Which level of theory gives a cell of cobalt monosilicide good enough to build band structures on? The measured side comes from "Experimental and computational approaches to study the high temperature thermoelectric properties of novel topological semimetal CoSi" (2021, arXiv:2111.02189), where powder diffraction from an arc-melted ingot was refined in the cubic B20 structure.

| quantity, as the paper describes it | measured | unit | conditions | method | source |
| --- | --- | --- | --- | --- | --- |
| a: cubic a | 4.445 | Å | room temperature | powder XRD, Rietveld refinement | this paper |
| internal coordinate: x of Si at 4a (x,x,x) | 0.855 | – | room temperature | powder XRD, Rietveld refinement | this paper |

The target is a miss of 0.5 % or less on the cell edge. The calculation holds the nuclei still, whereas zero-point motion and heat lengthen a lattice by roughly 0.1 to 0.5 % at room temperature, so closer agreement would prove nothing. The Si coordinate is judged by its plain difference, because a percentage would depend on the choice of origin. One rule applies: PBE with a coarse mesh and a 300 eV cutoff is deliberately crude and cannot end the climb even if it meets the target, since its numerical errors may offset each other.

Both quantities follow from minimising the total energy, a task for which semilocal functionals are usually adequate. The runs used VASP 6.6.1 without spin-orbit coupling, which should hardly move atoms this light.

Crude PBE gives 4.428 Å, 0.4 % short: on target, but barred by the rule. The next rung, LDA, should cure the numerical doubt with a denser mesh and twice the cutoff, though LDA tends to bind too strongly. It gives 4.353 Å, 2.1 % short, far more than thermal lengthening can cover. PBE at the same settings should relieve the overbinding at similar expected cost. It gives 4.429 Å, 0.4 % short, and the climb stops.

| quantity | level | computed | measured | computed − measured | CPU time in min (processor) |
| --- | --- | --- | --- | --- | --- |
| lattice constant a (Å) | PBE, coarse k mesh, 300 eV | 4.428 | 4.445 | −0.017 (−0.4 %) | – |
|  | LDA | 4.353 |  | −0.092 (−2.1 %) | – |
|  | PBE | 4.429 |  | −0.016 (−0.4 %) | – |
| Si coordinate x | PBE, coarse k mesh, 300 eV | 0.8432 | 0.855 | −0.0118 | 3.9 (Xeon 8259CL) |
|  | LDA | 0.8431 |  | −0.0119 | 9.9 (Xeon 6975P) |
|  | PBE | 0.8432 |  | −0.0118 | 23 (EPYC 7R43) |

The PBE run shown here restarts from an already relaxed cell, so that the plane-wave basis fits the final volume. `ISIF = 3` frees cell and atoms together, and `GGA = PE` selects the functional.

Input file:

```
=== INCAR ===
SYSTEM = CoSi
PREC = Accurate
ENCUT = 600
EDIFF = 1E-7
ISMEAR = 1
SIGMA = 0.1
LREAL = .False.
LASPH = .True.
NELM = 80
ALGO = Normal
ISIF = 3
LWAVE = .False.
LCHARG = .False.
GGA = PE
IBRION = 2
NSW = 90
EDIFFG = -0.005
KPAR = 4
=== KPOINTS ===
regular mesh
0
Gamma
  8 8 8
  0 0 0
=== POSCAR ===
CoSi
1.0
    4.4294053317      0.0000000000     -0.0000000000
   -0.0000000000      4.4294053317     -0.0000000000
    0.0000000000     -0.0000000000      4.4294053317
  Co              Si
     4     4
Direct
     0.1451145237394317    0.1451145237394317    0.1451145237394317
     0.3548854762605683    0.8548854762605683    0.6451145237394317
     0.6451145237394317    0.3548854762605683    0.8548854762605683
     0.8548854762605683    0.6451145237394317    0.3548854762605683
     0.8432104054702422    0.8432104054702422    0.8432104054702422
     0.6567895945297578    0.1567895945297579    0.3432104054702422
     0.3432104054702422    0.6567895945297578    0.1567895945297579
     0.1567895945297579    0.3432104054702422    0.6567895945297578
=== PAW datasets ===
Co Si (PBE set)
[the cell comes from an earlier relaxation]
```

Launched with:

```
mpirun -np 4 vasp_std > vasp.out
```

What it prints ([...] marks what is left out):

```
--- OSZICAR ---
N       E                     dE             d eps       ncg     rms          rms(c)
[...]
DAV:  15    -0.547469181431E+02   -0.46028E-06   -0.20172E-06  4463   0.118E-02    0.113E-03
DAV:  16    -0.547469181852E+02   -0.42140E-07   -0.59152E-08  1955   0.256E-03
   1 F= -.54746918E+02 E0= -.54747876E+02  d E =-.547469E+02
--- OUTCAR ---
The static configuration has the point symmetry C_3 .
 Subroutine INISYM returns: Found 12 space group operations
 Found     45 irreducible k-points:
[...]
  in kB        0.1645499      0.1645499      0.1645499      0.0000000     -0.0000000      0.0000000
  external PRESSURE =       0.1645499 kB  Pullay stress =       0.0000000 kB
[...]
 VOLUME and BASIS-vectors are now :
  energy-cutoff  :      600.00
  volume of cell :       86.90
      direct lattice vectors                 reciprocal lattice vectors
     4.429405332  0.000000000  0.000000000     0.225763940  0.000000000  0.000000000
     0.000000000  4.429405332  0.000000000     0.000000000  0.225763940  0.000000000
     0.000000000  0.000000000  4.429405332     0.000000000  0.000000000  0.225763940
[...]
 POSITION                                       TOTAL-FORCE (eV/Angst)
      0.64277      0.64277      0.64277         0.000182      0.000182      0.000182
      1.57193      3.78663      2.85747        -0.000182     -0.000182      0.000182
      2.85747      1.57193      3.78663         0.000182     -0.000182     -0.000182
      3.78663      2.85747      1.57193        -0.000182      0.000182     -0.000182
      3.73492      3.73492      3.73492         0.000214      0.000214      0.000214
      2.90919      0.69448      1.52022        -0.000214     -0.000214      0.000214
      1.52022      2.90919      0.69448         0.000214     -0.000214     -0.000214
      0.69448      1.52022      2.90919        -0.000214      0.000214     -0.000214
[...]
  FREE ENERGIE OF THE ION-ELECTRON SYSTEM (eV)
  free  energy   TOTEN  =       -54.7469181852 eV
  energy  without entropy=      -54.7497906966  energy(sigma->0) =      -54.74787569
[...]
 reached required accuracy - stopping structural energy minimisation
[...]
```

It took 74 s of wall time (4.9 min of CPU time) on 4 MPI ranks of AMD EPYC 7R43 64, shared host; peak memory 0.24 GiB.

It converges in one step with a pressure of only 0.16 kB left, and the edge is read under "direct lattice vectors". The first pass of the crude calculation differs mainly in `ENCUT` and the mesh.

Input file:

```
=== INCAR ===
PREC = Accurate
ENCUT = 300
EDIFF = 1E-6
ISMEAR = 1
SIGMA = 0.1
LREAL = F
LASPH = T
NELM = 80
ALGO = Normal
ISIF = 3
LWAVE = F
LCHARG = F
GGA = PE
IBRION = 2
NSW = 90
EDIFFG = -0.01
KPAR = 4
=== KPOINTS ===
regular mesh
0
Gamma
  4 4 4
=== POSCAR ===
CoSi
1.0
    4.4380000000      0.0000000000      0.0000000000
    0.0000000000      4.4380000000      0.0000000000
    0.0000000000      0.0000000000      4.4380000000
Co Si
4 4
Direct
    0.1400000000      0.1400000000      0.1400000000
    0.3600000000      0.8600000000      0.6400000000
    0.6400000000      0.3600000000      0.8600000000
    0.8600000000      0.6400000000      0.3600000000
    0.8430000000      0.8430000000      0.8430000000
    0.6570000000      0.1570000000      0.3430000000
    0.3430000000      0.6570000000      0.1570000000
    0.1570000000      0.3430000000      0.6570000000
=== PAW datasets ===
Co Si (PBE set)
```

Launched with:

```
mpirun -np 4 vasp_std > vasp.out
```

What it prints ([...] marks what is left out):

```
--- OSZICAR ---
   1 F= -.54720733E+02 E0= -.54721214E+02  d E =-.547207E+02
   2 F= -.54733253E+02 E0= -.54733708E+02  d E =-.125204E-01
   3 F= -.54737995E+02 E0= -.54738411E+02  d E =-.172621E-01
[...]
   5 F= -.54743070E+02 E0= -.54743461E+02  d E =-.507464E-02
   6 F= -.54743384E+02 E0= -.54743766E+02  d E =-.314525E-03
   7 F= -.54743569E+02 E0= -.54743936E+02  d E =-.499743E-03
--- OUTCAR ---
The static configuration has the point symmetry C_3 .
 Subroutine INISYM returns: Found 12 space group operations
 Found     11 irreducible k-points:
[...]
  in kB       -0.9153820     -0.9153820     -0.9153820      0.0000000      0.0000000      0.0000000
  external PRESSURE =      -0.9153820 kB  Pullay stress =       0.0000000 kB
[...]
 VOLUME and BASIS-vectors are now :
  energy-cutoff  :      300.00
  volume of cell :       86.89
      direct lattice vectors                 reciprocal lattice vectors
     4.429212737 -0.000000000  0.000000000     0.225773757  0.000000000  0.000000000
    -0.000000000  4.429212737  0.000000000     0.000000000  0.225773757  0.000000000
     0.000000000  0.000000000  4.429212737     0.000000000  0.000000000  0.225773757
[...]
 POSITION                                       TOTAL-FORCE (eV/Angst)
      0.64249      0.64249      0.64249         0.001785      0.001785      0.001785
      1.57212      3.78673      2.85709        -0.001785     -0.001785      0.001785
      2.85709      1.57212      3.78673         0.001785     -0.001785     -0.001785
      3.78673      2.85709      1.57212        -0.001785      0.001785     -0.001785
      3.73469      3.73469      3.73469         0.001382      0.001382      0.001382
      2.90912      0.69452      1.52009        -0.001382     -0.001382      0.001382
      1.52009      2.90912      0.69452         0.001382     -0.001382     -0.001382
      0.69452      1.52009      2.90912        -0.001382      0.001382     -0.001382
[...]
  FREE ENERGIE OF THE ION-ELECTRON SYSTEM (eV)
  free  energy   TOTEN  =       -54.7435693853 eV
  energy  without entropy=      -54.7446705044  energy(sigma->0) =      -54.74393642
[...]
 reached required accuracy - stopping structural energy minimisation
[...]
```

The run used 44 s of wall time (2.6 min of CPU time) on 4 MPI ranks of Intel Xeon Platinum 8259CL at 2.50GHz (Skylake/Cascade Lake), shared host; peak memory 0.15 GiB.

This pass ends at 4.4292 Å with −0.92 kB remaining; its restart gives the tabled 4.428 Å. Refining mesh and cutoff together thus moves the PBE edge by 0.001 Å, and PBE's agreement does not hang on crude settings.

Three further levels were run with the fine settings, and none lacks a row.

| quantity | level | computed | measured | computed − measured | CPU time in min (processor) |
| --- | --- | --- | --- | --- | --- |
| lattice constant a (Å) | PBE+D3(BJ) | 4.380 | 4.445 | −0.065 (−1.5 %) | – |
|  | PBEsol | 4.387 |  | −0.058 (−1.3 %) | – |
|  | r2SCAN | 4.383 |  | −0.062 (−1.4 %) | – |
| Si coordinate x | PBE+D3(BJ) | 0.8437 | 0.855 | −0.0113 | 10 (EPYC 9R45) |
|  | PBEsol | 0.8433 |  | −0.0117 | 18 (Xeon 8259CL) |
|  | r2SCAN | 0.8436 |  | −0.0114 | 54 (EPYC 9R45) |

Their edges, 4.380 to 4.387 Å, are 1.3 to 1.5 % short, miss the target and lie too close together to rank. PBE commonly makes lattices too long, by up to about 1 %, so its success may come partly from that tendency offsetting an overbinding that the other functionals show openly in this 3d compound; that is conjecture.

The measured edge comes without an error bar or a reported calibration, so the pass is safe only if that edge is good to about 0.1 %. Composition is another uncertainty. The paper blames off-stoichiometry for the gap between its measured Seebeck coefficient, −81 µV/K, and about +44 µV/K from its own LDA calculation with spin-orbit coupling for the ideal crystal. The electron deficiency it infers, 0.88 per formula unit, comes from fitting that coefficient, not from analysing the ingot. Its effect on the cell is unknown, but the deposited cell used as the start, 4.438 Å, is only 0.007 Å smaller than the measured one.

The Si coordinate tells a different story. All six levels give 0.8431 to 0.8437 against 0.855, a displacement of about 0.09 Å along the cube diagonal. The deposited structure used as the start also has Si at 0.843. So uniform a miss, with a separate structure on the side of the calculations, points to the paper's refined value: either the assignment of the atoms or the refinement itself, for which the paper's text gives neither error bars nor a measure of fit. The crystal is chiral, and in its mirror image each coordinate $x$ becomes $1-x$, which takes PBE's Co from 0.1451 to 0.8549 and its Si from 0.8432 to 0.1568. The paper lists Co at 0.160 and Si at 0.855. With the two labels exchanged, the differences shrink to 0.0001 for Co and 0.003 for Si; changing the handedness or origin alone does not achieve this. An exchange is therefore plausible but unproven, and an inexact refinement remains possible. Co scatters X-rays about twice as strongly as Si, so refining both assignments against the same pattern should decide.

Physically, the PBE cell is that of a crystal with its nuclei at rest, 0.016 Å smaller than the warm one, and vibration could supply a difference of that sign and size. The Si coordinate barely responds to the functional even though the cell edge does: the levels disagree about how tightly the atoms pack, and hardly at all about how they are arranged.
